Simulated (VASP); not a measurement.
## Band-edge properties of Sb2Au

Aim: the gap of Sb2Au, the masses at its band edges and their response to strain. The start is a cell from a database of measured crystal structures.

Calculated with VASP 6.6.1; PBE; plane waves and PAW (Sb, Au), in the first sound run; inputs show where later runs differ.

**1. Starting point**

Symmetry: Fm-3m, No. 225, cubic system. The conventional cell has a = 6.656 Å, b = 6.656 Å, c = 6.656 Å, α = 90.00°, β = 90.00°, γ = 90.00°. Nearest to Sb lie 4 Au at 2.88 Å. Nearest to Au lie 8 Sb at 2.88 Å. Farther neighbours are not listed.

**2. Relaxation of the atoms**

The cell is kept as given; the atoms are relaxed first, so that no residual force shifts the band edges.

Input file INCAR:

```
SYSTEM = Sb2Au
PREC = Accurate
ENCUT = 400
EDIFF = 1E-06
NELM = 100
ISMEAR = 0
SIGMA = 0.02
LREAL = .FALSE.
ALGO = Normal
GGA = PE
NBANDS = 16
LASPH = .TRUE.
LORBIT = 11
LWAVE = .FALSE.
LCHARG = .FALSE.
KPAR = 4
IBRION = 2
NSW = 40
ISIF = 2
EDIFFG = -0.005
```

Input file POSCAR:

```
Sb2Au
1.0
    0.0000000000      3.3280000000      3.3280000000
    3.3280000000      0.0000000000      3.3280000000
    3.3280000000      3.3280000000      0.0000000000
Sb Au
2 1
Direct
    0.2500000000      0.2500000000      0.2500000000
    0.7500000000      0.7500000000      0.7500000000
    0.0000000000      0.0000000000      0.0000000000
```

Input file KPOINTS:

```
Automatic mesh
0
Gamma
8 8 8
0 0 0
```

Potentials, in the order of the species: Sb and Au (PBE family, release 64).

The run is started by

```bash
mpirun -np 4 vasp_std
```

The program printed:

```text
[banner, memory and clock lines left out]
running    4 mpi-ranks, on    1 nodes
 distrk:  each k-point on    1 cores,    4 groups
 distr:  one band on    1 cores,    1 groups

 POSCAR found type information on POSCAR SbAu
 POSCAR found :  2 types and       3 ions
 LDA part: xc-table for (Slater+PW92), standard interpolation
 POSCAR, INCAR and KPOINTS ok, starting setup
 FFT: planning ... GRIDC
 FFT: planning ... GRID_SOFT
 FFT: planning ... GRID
 WAVECAR not read
 entering main loop
       N       E                     dE             d eps       ncg     rms          rms(c)
DAV:   1     0.936333321183E+02    0.93633E+02   -0.71528E+03   936   0.862E+02
DAV:   2    -0.864415422107E+01   -0.10228E+03   -0.98958E+02  1192   0.185E+02
DAV:   3    -0.117900173539E+02   -0.31459E+01   -0.31168E+01  1080   0.371E+01
DAV:   4    -0.118137572142E+02   -0.23740E-01   -0.23737E-01  1192   0.368E+00
DAV:   5    -0.118141351742E+02   -0.37796E-03   -0.37795E-03  1120   0.429E-01    0.834E+00
DAV:   6    -0.112228506355E+02    0.59128E+00   -0.39688E+00   992   0.192E+01    0.719E+00
DAV:   7    -0.111684260324E+02    0.54425E-01   -0.26619E-01   984   0.512E+00    0.398E+00
DAV:   8    -0.111556631985E+02    0.12763E-01   -0.52507E-02  1024   0.166E+00    0.384E-01
DAV:   9    -0.111527421827E+02    0.29210E-02   -0.12861E-02  1056   0.120E+00    0.148E-01
DAV:  10    -0.111528342421E+02   -0.92059E-04   -0.80711E-04  1080   0.171E-01    0.398E-02
DAV:  11    -0.111528396708E+02   -0.54286E-05   -0.43109E-05  1168   0.609E-02    0.181E-02
DAV:  12    -0.111528403213E+02   -0.65051E-06   -0.64414E-06   968   0.188E-02
   1 F= -.11152840E+02 E0= -.11152739E+02  d E =-.111528E+02
 curvature:   0.00 expect dE= 0.000E+00 dE for cont linesearch  0.000E+00
 trial: gam= 0.00000 g(F)=  0.160E-46 g(S)=  0.000E+00 ort = 0.000E+00 (trialstep = 0.100E+01)
 search vector abs. value=  0.100E-09
 reached required accuracy - stopping structural energy minimisation
```

Run time: 4.2 s. Hardware: 4 MPI ranks of Intel Xeon 6975P-C (Granite Rapids), shared host; peak memory 0.7 GiB.

The logs omit lines about the potential files and the build; timing stands in the text.

OUTCAR, selected parts (step 2):

```text
ion  position               nearest neighbor table
   1  0.250  0.250  0.250-   3 2.88   3 2.88   3 2.88   3 2.88   2 3.33   2 3.33   2 3.33   2 3.33
                             2 3.33   2 3.33
   2  0.750  0.750  0.750-   3 2.88   3 2.88   3 2.88   3 2.88   1 3.33   1 3.33   1 3.33   1 3.33
                             1 3.33   1 3.33
   3  0.000  0.000  0.000-   2 2.88   2 2.88   2 2.88   1 2.88   2 2.88   1 2.88   1 2.88   1 2.88

  LATTYP: Found a face centered cubic cell.
 ALAT       =     6.6560000000

 Subroutine GETGRP returns: Found 48 space group operations
 (whereof 48 operations were pure point group operations)

The static configuration has the point symmetry O_h .

 Found     29 irreducible k-points:

   k-points           NKPTS =     29   k-points in BZ     NKDIM =     29   number of bands    NBANDS=     16

   dimension x,y,z NGX =    32 NGY =   32 NGZ =   32
   dimension x,y,z NGXF=    64 NGYF=   64 NGZF=   64

   ENCUT  =  400.0 eV  29.40 Ry    5.42 a.u.   7.68  7.68  7.68*2*pi/ulx,y,z

   NELECT =      21.0000    total number of electrons

 k-points in reciprocal lattice and weights: Automatic mesh
   0.00000000  0.00000000  0.00000000       0.002
   0.12500000  0.00000000  0.00000000       0.016
   0.25000000  0.00000000  0.00000000       0.016
   0.37500000  0.00000000  0.00000000       0.016
   0.50000000  0.00000000  0.00000000       0.008
   0.12500000  0.12500000  0.00000000       0.012
   0.25000000  0.12500000  0.00000000       0.047
   0.37500000  0.12500000  0.00000000       0.047
   0.50000000  0.12500000  0.00000000       0.047
[...]
-0.37500000  0.50000000  0.12500000       0.023
  -0.25000000  0.50000000  0.25000000       0.012

 average (electrostatic) potential at core
       1 -84.6512       2 -84.6512       3 -66.1066

 E-fermi :   8.8873

 k-point     1 :       0.0000    0.0000    0.0000
  band No.  band energies     occupation
    ...
      6       3.4606      2.00000
      7       3.4606      2.00000
      8       8.5466      2.00000
      9       8.5466      2.00000
     10       8.5466      2.00000
     11       9.3902      0.00000
     12       9.3902      0.00000
     13       9.3902      0.00000
     14      10.4254      0.00000
     15      11.4132      0.00000
    ...

 k-point     2 :       0.1250    0.0000    0.0000
  band No.  band energies     occupation
    ...
      6       3.4394      2.00000
      7       3.4394      2.00000
      8       7.1366      2.00000
      9       8.1003      2.00000
     10       8.1003      2.00000
     11       9.0624      0.00000
     12       9.4356      0.00000
     13       9.4356      0.00000
     14      11.0132      0.00000
     15      11.7879      0.00000
    ...

 k-point     3 :       0.2500    0.0000    0.0000
  band No.  band energies     occupation
    ...
      7       3.9588      2.00000
      8       5.7773      2.00000
      9       7.3502      2.00000
     10       7.3502      2.00000
     11       8.4684      2.00000
     12       9.2878      0.00000
     13       9.2878      0.00000
     14      11.4561      0.00000
     15      12.7938      0.00000
     16      12.7938      0.00000

  Total        4.1065065      4.1065065      4.1065065      0.0000000      0.0000000     -0.0000000
  in kB       89.2489571     89.2489571     89.2489571      0.0000000      0.0000000     -0.0000000
  external PRESSURE =      89.2489571 kB  Pullay stress =       0.0000000 kB

  energy-cutoff  :      400.00
  volume of cell :       73.72
      direct lattice vectors                 reciprocal lattice vectors
     0.000000000  3.328000000  3.328000000    -0.150240385  0.150240385  0.150240385
     3.328000000  0.000000000  3.328000000     0.150240385 -0.150240385  0.150240385
     3.328000000  3.328000000  0.000000000     0.150240385  0.150240385 -0.150240385

 POSITION                                       TOTAL-FORCE (eV/Angst)
 -----------------------------------------------------------------------------------
      1.66400      1.66400      1.66400        -0.000000     -0.000000     -0.000000
      4.99200      4.99200      4.99200         0.000000      0.000000      0.000000
      0.00000      0.00000      0.00000         0.000000      0.000000      0.000000
 -----------------------------------------------------------------------------------
    total drift:                                0.000000     -0.000000      0.000000

  FREE ENERGIE OF THE ION-ELECTRON SYSTEM (eV)
  ---------------------------------------------------
  free  energy   TOTEN  =       -11.1528403213 eV

  energy  without entropy=      -11.1526375028  energy(sigma->0) =      -11.15273891

 reached required accuracy - stopping structural energy minimisation

 total charge
# of ion       s       p       d       tot
------------------------------------------
    1        1.268   1.073   0.045   2.386
    2        1.268   1.073   0.045   2.386
    3        0.623   0.445   8.683   9.751
--------------------------------------------------
tot          3.159   2.591   8.773  14.524

[... 3 further parts left out ...]
```

CONTCAR:

```
Sb2Au
   1.00000000000000
     0.0000000000000000    3.3279999999999998    3.3279999999999998
     3.3279999999999998    0.0000000000000000    3.3279999999999998
     3.3279999999999998    3.3279999999999998    0.0000000000000000
  Sb              Au
     2     1
Direct
     0.2500000000000000    0.2500000000000000    0.2500000000000000
     0.7500000000000000    0.7500000000000000    0.7500000000000000
     0.0000000000000000    0.0000000000000000    0.0000000000000000
```

This run has no spin polarisation. Its electron count is odd, so without a moment it is a metal by construction. The run keeps the 48 symmetry operations of its start, so it cannot find a distortion of lower symmetry.

The forces vanish from the start, and no atom moves.

Numbers from this step:

| Item | Value |
| --- | --- |
| SCF cycles | 12 |
| electrons | 21 |
| bands | 16 |
| irreducible k-points | 29 |
| symmetry operations | 48 |
| free energy (TOTEN) | -11.15 eV |
| energy at zero smearing | -11.15 eV |
| Fermi energy | 8.887 eV |
| pressure | 8.925 GPa |
| metallic | yes |

**3. Bands on a dense mesh**

A dense even mesh and a path are solved together, since either alone can miss a band edge.

INCAR, as its differences from that of step 2:

```diff
@@ -10,3 +10,3 @@
 GGA = PE
-NBANDS = 16
+NBANDS = 23
 LASPH = .TRUE.
@@ -16,5 +16,2 @@
 KPAR = 4
-IBRION = 2
-NSW = 40
 ISIF = 2
-EDIFFG = -0.005
```

POSCAR is that of step 2.

Input file KPOINTS:

```
Automatic mesh
0
Gamma
10 10 10
0 0 0
```

Input file KPOINTS_OPT:

```
Line mode
24
Line-mode
Reciprocal
  0.00000000   0.00000000   0.00000000 GAMMA
  0.50000000   0.00000000   0.50000000 X

  0.50000000   0.00000000   0.50000000 X
  0.50000000   0.25000000   0.75000000 W

  0.50000000   0.25000000   0.75000000 W
  0.37500000   0.37500000   0.75000000 K

  0.37500000   0.37500000   0.75000000 K
  0.00000000   0.00000000   0.00000000 GAMMA

  0.00000000   0.00000000   0.00000000 GAMMA
  0.50000000   0.50000000   0.50000000 L

  0.50000000   0.50000000   0.50000000 L
  0.62500000   0.25000000   0.62500000 U

  0.62500000   0.25000000   0.62500000 U
  0.50000000   0.25000000   0.75000000 W

  0.50000000   0.25000000   0.75000000 W
  0.50000000   0.50000000   0.50000000 L

  0.50000000   0.50000000   0.50000000 L
  0.37500000   0.37500000   0.75000000 K

  0.62500000   0.25000000   0.62500000 U
  0.50000000   0.00000000   0.50000000 X
```

The run is started by

```bash
mpirun -np 4 vasp_std
```

The program printed:

```text
[... set-up lines as in an earlier step ...]
 entering main loop
       N       E                     dE             d eps       ncg     rms          rms(c)
DAV:   1     0.822837289127E+02    0.82284E+02   -0.67246E+03  2186   0.598E+02
DAV:   2    -0.859987913073E+01   -0.90884E+02   -0.86705E+02  2579   0.144E+02
DAV:   3    -0.117834070223E+02   -0.31835E+01   -0.31551E+01  2652   0.272E+01
DAV:   4    -0.118077228454E+02   -0.24316E-01   -0.24313E-01  2449   0.281E+00
DAV:   5    -0.118080777412E+02   -0.35490E-03   -0.35489E-03  2687   0.338E-01    0.835E+00
DAV:   6    -0.112134018933E+02    0.59468E+00   -0.29246E+00  2386   0.133E+01    0.712E+00
DAV:   7    -0.111567918600E+02    0.56610E-01   -0.20266E-01  2330   0.345E+00    0.392E+00
DAV:   8    -0.111437302090E+02    0.13062E-01   -0.32038E-02  2428   0.996E-01    0.306E-01
DAV:   9    -0.111416794555E+02    0.20508E-02   -0.72580E-03  2512   0.713E-01    0.144E-01
DAV:  10    -0.111417642023E+02   -0.84747E-04   -0.46185E-04  2596   0.995E-02    0.400E-02
DAV:  11    -0.111417620274E+02    0.21749E-05   -0.43080E-05  2526   0.538E-02    0.150E-02
DAV:  12    -0.111417637407E+02   -0.17133E-05   -0.59208E-06  2484   0.122E-02    0.623E-03
DAV:  13    -0.111417636313E+02    0.10943E-06   -0.12545E-06  2214   0.890E-03
   1 F= -.11141764E+02 E0= -.11141643E+02  d E =-.240344E-03
 Start KPOINTS_OPT (optional k-point list driver)
k-point batch [1-47\240]
       N       E                     dE             ncg
DAV:   1     0.722344612838E+04   -0.12127E+05     2170
DAV:   2     0.300934147057E+04   -0.42141E+04     2585
DAV:   3     0.287702721216E+04   -0.13231E+03     2638
DAV:   4     0.287589919509E+04   -0.11280E+01     2449
DAV:   5     0.287587938127E+04   -0.19814E-01     2729
DAV:   6     0.287587888573E+04   -0.49554E-03     2519
DAV:   7     0.287587887171E+04   -0.14014E-04     2667
DAV:   8     0.287587887136E+04   -0.35715E-06     1805
[...]
k-point batch [236-240\240]
       N       E                     dE             ncg
DAV:   1     0.238305430983E+05   -0.19629E+04      238
DAV:   2     0.234049039104E+05   -0.42564E+03      286
DAV:   3     0.233919975993E+05   -0.12906E+02      286
DAV:   4     0.233918835767E+05   -0.11402E+00      244
DAV:   5     0.233918815059E+05   -0.20708E-02      265
DAV:   6     0.233918814524E+05   -0.53528E-04      286
DAV:   7     0.233918814508E+05   -0.15762E-05      279
DAV:   8     0.233918814508E+05   -0.39676E-07      216
```

Run time: 26 s. Hardware: 4 MPI ranks; peak memory 0.92 GiB.

Parts of OUTCAR (step 3):

```text
The static configuration has the point symmetry O_h .

 Found     47 irreducible k-points:

   k-points           NKPTS =     47   k-points in BZ     NKDIM =     47   number of bands    NBANDS=     23

   NELECT =      21.0000    total number of electrons

 E-fermi :   8.8460

 k-point     1 :       0.0000    0.0000    0.0000
  band No.  band energies     occupation
    ...
      6       3.4570      2.00000
      7       3.4570      2.00000
      8       8.5449      2.00000
      9       8.5449      2.00000
     10       8.5449      2.00000
     11       9.3898      0.00000
     12       9.3898      0.00000
     13       9.3898      0.00000
     14      10.4240      0.00000
     15      11.4130      0.00000
    ...

 k-point     2 :       0.1000    0.0000    0.0000
  band No.  band energies     occupation
    ...
      6       3.4427      2.00000
      7       3.4427      2.00000
      8       7.5040      2.00000
      9       8.2349      2.00000
     10       8.2349      2.00000
     11       9.1464      0.00000
     12       9.4375      0.00000
     13       9.4375      0.00000
     14      10.9607      0.00000
     15      11.6536      0.00000
    ...

  Total        4.0944147      4.0944147      4.0944147      0.0000000      0.0000000     -0.0000000
  in kB       88.9861597     88.9861597     88.9861597      0.0000000      0.0000000     -0.0000000
  external PRESSURE =      88.9861597 kB  Pullay stress =       0.0000000 kB

 POSITION                                       TOTAL-FORCE (eV/Angst)
 -----------------------------------------------------------------------------------
      1.66400      1.66400      1.66400        -0.000000     -0.000000     -0.000000
      4.99200      4.99200      4.99200         0.000000      0.000000      0.000000
      0.00000      0.00000      0.00000        -0.000000     -0.000000      0.000000
 -----------------------------------------------------------------------------------
    total drift:                                0.000000     -0.000000      0.000000

  FREE ENERGIE OF THE ION-ELECTRON SYSTEM (eV)
  ---------------------------------------------------
  free  energy   TOTEN  =       -11.1417636313 eV

  energy  without entropy=      -11.1415232873  energy(sigma->0) =      -11.14164346

 total charge
# of ion       s       p       d       tot
------------------------------------------
    1        1.268   1.074   0.045   2.386
    2        1.268   1.074   0.045   2.386
    3        0.624   0.445   8.681   9.750
--------------------------------------------------
tot          3.160   2.592   8.771  14.523

[... 6 parts as in an earlier step ...]

[... 6 further parts left out ...]
```

Numbers from this step:

- SCF cycles: 13
- bands: 23
- irreducible k-points: 47
- free energy (TOTEN): -11.14 eV
- energy at zero smearing: -11.14 eV
- Fermi energy: 8.846 eV
- pressure: 8.899 GPa

Electronic bands along the path, in eV, zero at the Fermi level; # counts the bands kept:

```
          point     #6     #7     #8     #9    #10   #11   #12   #13
              Γ  -5.39  -0.30  -0.30  -0.30   0.54  0.54  0.54  1.58
0.48 of the way  -4.48  -3.59  -2.79  -2.79   0.97  1.02  2.09  2.09
              X  -5.22  -4.66  -4.66  -3.69   0.38  3.70  3.70  3.97
0.48 of the way  -5.26  -5.06  -4.27  -2.72   0.95  1.95  3.43  4.26
              W  -5.45  -5.25  -4.07  -0.64  -0.64  2.09  3.26  3.73
0.48 of the way  -5.45  -5.09  -4.01  -1.75   0.52  1.83  3.02  4.09
              K  -5.46  -4.88  -3.89  -2.46   1.63  1.65  2.20  3.85
0.48 of the way  -4.66  -4.50  -1.60  -1.56  -0.97  0.25  2.27  2.31
              Γ  -5.39  -0.30  -0.30  -0.30   0.54  0.54  0.54  1.58
0.52 of the way  -4.89  -3.11  -1.56  -1.56  -0.44  0.42  0.42  2.68
              L  -5.36  -2.40  -2.40  -2.36  -1.50  0.20  0.20  4.77
0.48 of the way  -5.38  -4.33  -2.99  -1.89  -0.26  0.95  1.71  3.33
              U  -5.46  -4.88  -3.89  -2.46   1.63  1.65  2.20  3.85
0.48 of the way  -5.46  -5.07  -4.00  -1.85   0.63  1.80  2.96  4.05
              W  -5.45  -5.25  -4.07  -0.64  -0.64  2.09  3.26  3.73
0.52 of the way  -5.41  -4.54  -3.29  -1.26  -0.80  1.75  1.76  3.19
              L  -5.36  -2.40  -2.40  -2.36  -1.50  0.20  0.20  4.77
0.48 of the way  -5.38  -4.33  -2.99  -1.89  -0.26  0.95  1.71  3.33
              K  -5.46  -4.88  -3.89  -2.46   1.63  1.65  2.20  3.85
      jump to U  -5.46  -4.88  -3.89  -2.46   1.63  1.65  2.20  3.85
0.52 of the way  -5.38  -4.76  -4.43  -3.20   0.68  2.98  3.18  4.01
              X  -5.22  -4.66  -4.66  -3.69   0.38  3.70  3.70  3.97
```

Of the projections kept (Sb, Au), the largest for each band there; the rest of the weight can lie on other orbitals:

```
point       #6       #7       #8       #9      #10      #11      #12      #13
    Γ  Au 0.99  Au 0.51  Au 0.51  Au 0.51  Sb 0.69  Sb 0.69  Sb 0.69  Au 0.75
    X  Au 0.98  Sb 0.79  Sb 0.79  Au 0.81  Au 0.74  Sb 0.87  Sb 0.87  Sb 1.00
    W  Au 0.89  Au 0.99  Au 0.78  Sb 0.66  Sb 0.66  Au 0.57  Sb 1.00  Au 0.56
    K  Au 0.95  Au 0.93  Sb 0.53  Au 0.60  Sb 0.84  Au 0.59  Sb 0.81  Sb 0.92
    Γ  Au 0.99  Au 0.51  Au 0.51  Au 0.51  Sb 0.69  Sb 0.69  Sb 0.69  Au 0.75
    L  Au 1.00  Sb 0.76  Sb 0.76  Au 0.60  Sb 0.96  Sb 0.55  Sb 0.55  Sb 0.62
```

At 8.9 GPa the cell is away from the equilibrium volume of this level: left free, it would expand.

[end of part 1 of 3]

[Lines on the potential files, build, host, timing and source positions are cut from VASP's logs without a mark.]

[Logs are printed without paths, hosts, clocks, repeated set-up lines and the standing remarks that a program may print on its own settings, such as how far it seeks lower states.]

[Hosts, paths, dates, database ids (printed as entryN), source tags and the programs' standing remarks are cut or masked in the printed files.]

[In band tables of VASP the shares of atoms and orbitals are scaled to a sum of 1 inside the atoms' spheres.]
